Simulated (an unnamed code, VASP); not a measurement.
CsMg3: VASP beside the unnamed code

```
CELL_PARAMETERS angstrom
3.75260 0.00000 0.00000
0.00000 4.90076 0.00000
0.00000 0.00000 8.43452
ATOMIC_POSITIONS crystal
Cs 0.50000 0.00000 0.13759
Mg 0.00000 0.00000 0.66419
Mg 0.00000 0.50000 0.44918
Mg 0.50000 0.50000 0.74904
```

The cell comes from a database or a generator and needn't be the stable form of this composition.

Alike in both runs: task single point; functional PBE; k mesh 4 × 4 × 2; occupations gaussian, width 0.1 eV; no spin polarisation.

```csv
,VASP,unnamed code
version,VASP 6.6.1,unnamed code
potentials or method,"VASP PAW PBE potentials, release 64 (Cs_sv, Mg)","scalar-relativistic, plane waves, PAW"
plane-wave cutoff (eV),520,420
valence electrons in the cell,15,39
```

The unnamed code gave:

```
gap on the k mesh at the Fermi level (eV)       : none
pressure (GPa)                                  : 0.0
largest component of the traceless stress (GPa) : 1.59
rms of the force components (eV/Å)              : 0.094
```

Problem. What did VASP give for the same quantities?

Solution. gap on the k mesh at the Fermi level (eV): none; pressure (GPa): 0.0; largest component of the traceless stress (GPa): 1.58; rms of the force components (eV/Å): 0.092.

Atom by atom the forces differ by 0.003 eV/Å (rms over components). A gap of «none» marks a metal or a gap that the smearing closes. With one functional, cell and mesh, what is left measures potentials, basis and numerics. The two sets of potentials don't hold the same shells in valence.

Caveats: the k mesh is coarse (spacing up to 0.42 Å⁻¹), so the values aren't converged. Spin-orbit coupling is left out, which matters for the levels of Cs.

Time and hardware:

|  | VASP | unnamed code |
| --- | --- | --- |
| wall time | not given | 9.9 s |
| run on | 1 core | 1 thread |
| processor | Intel Xeon 6975P-C (Granite Rapids) | not recorded |
| launch command | `mpirun -np 1 vasp_std > vasp.out` | `dft run input.yaml --threads 1 --pin off --max-ram 1331MiB --backend cpu --events-out ev --progress --plain --runs-dir out` |

Each time is that of a single run on a shared host, so it is rough. A run may also have computed things that aren't shown. The unnamed code was a development build.
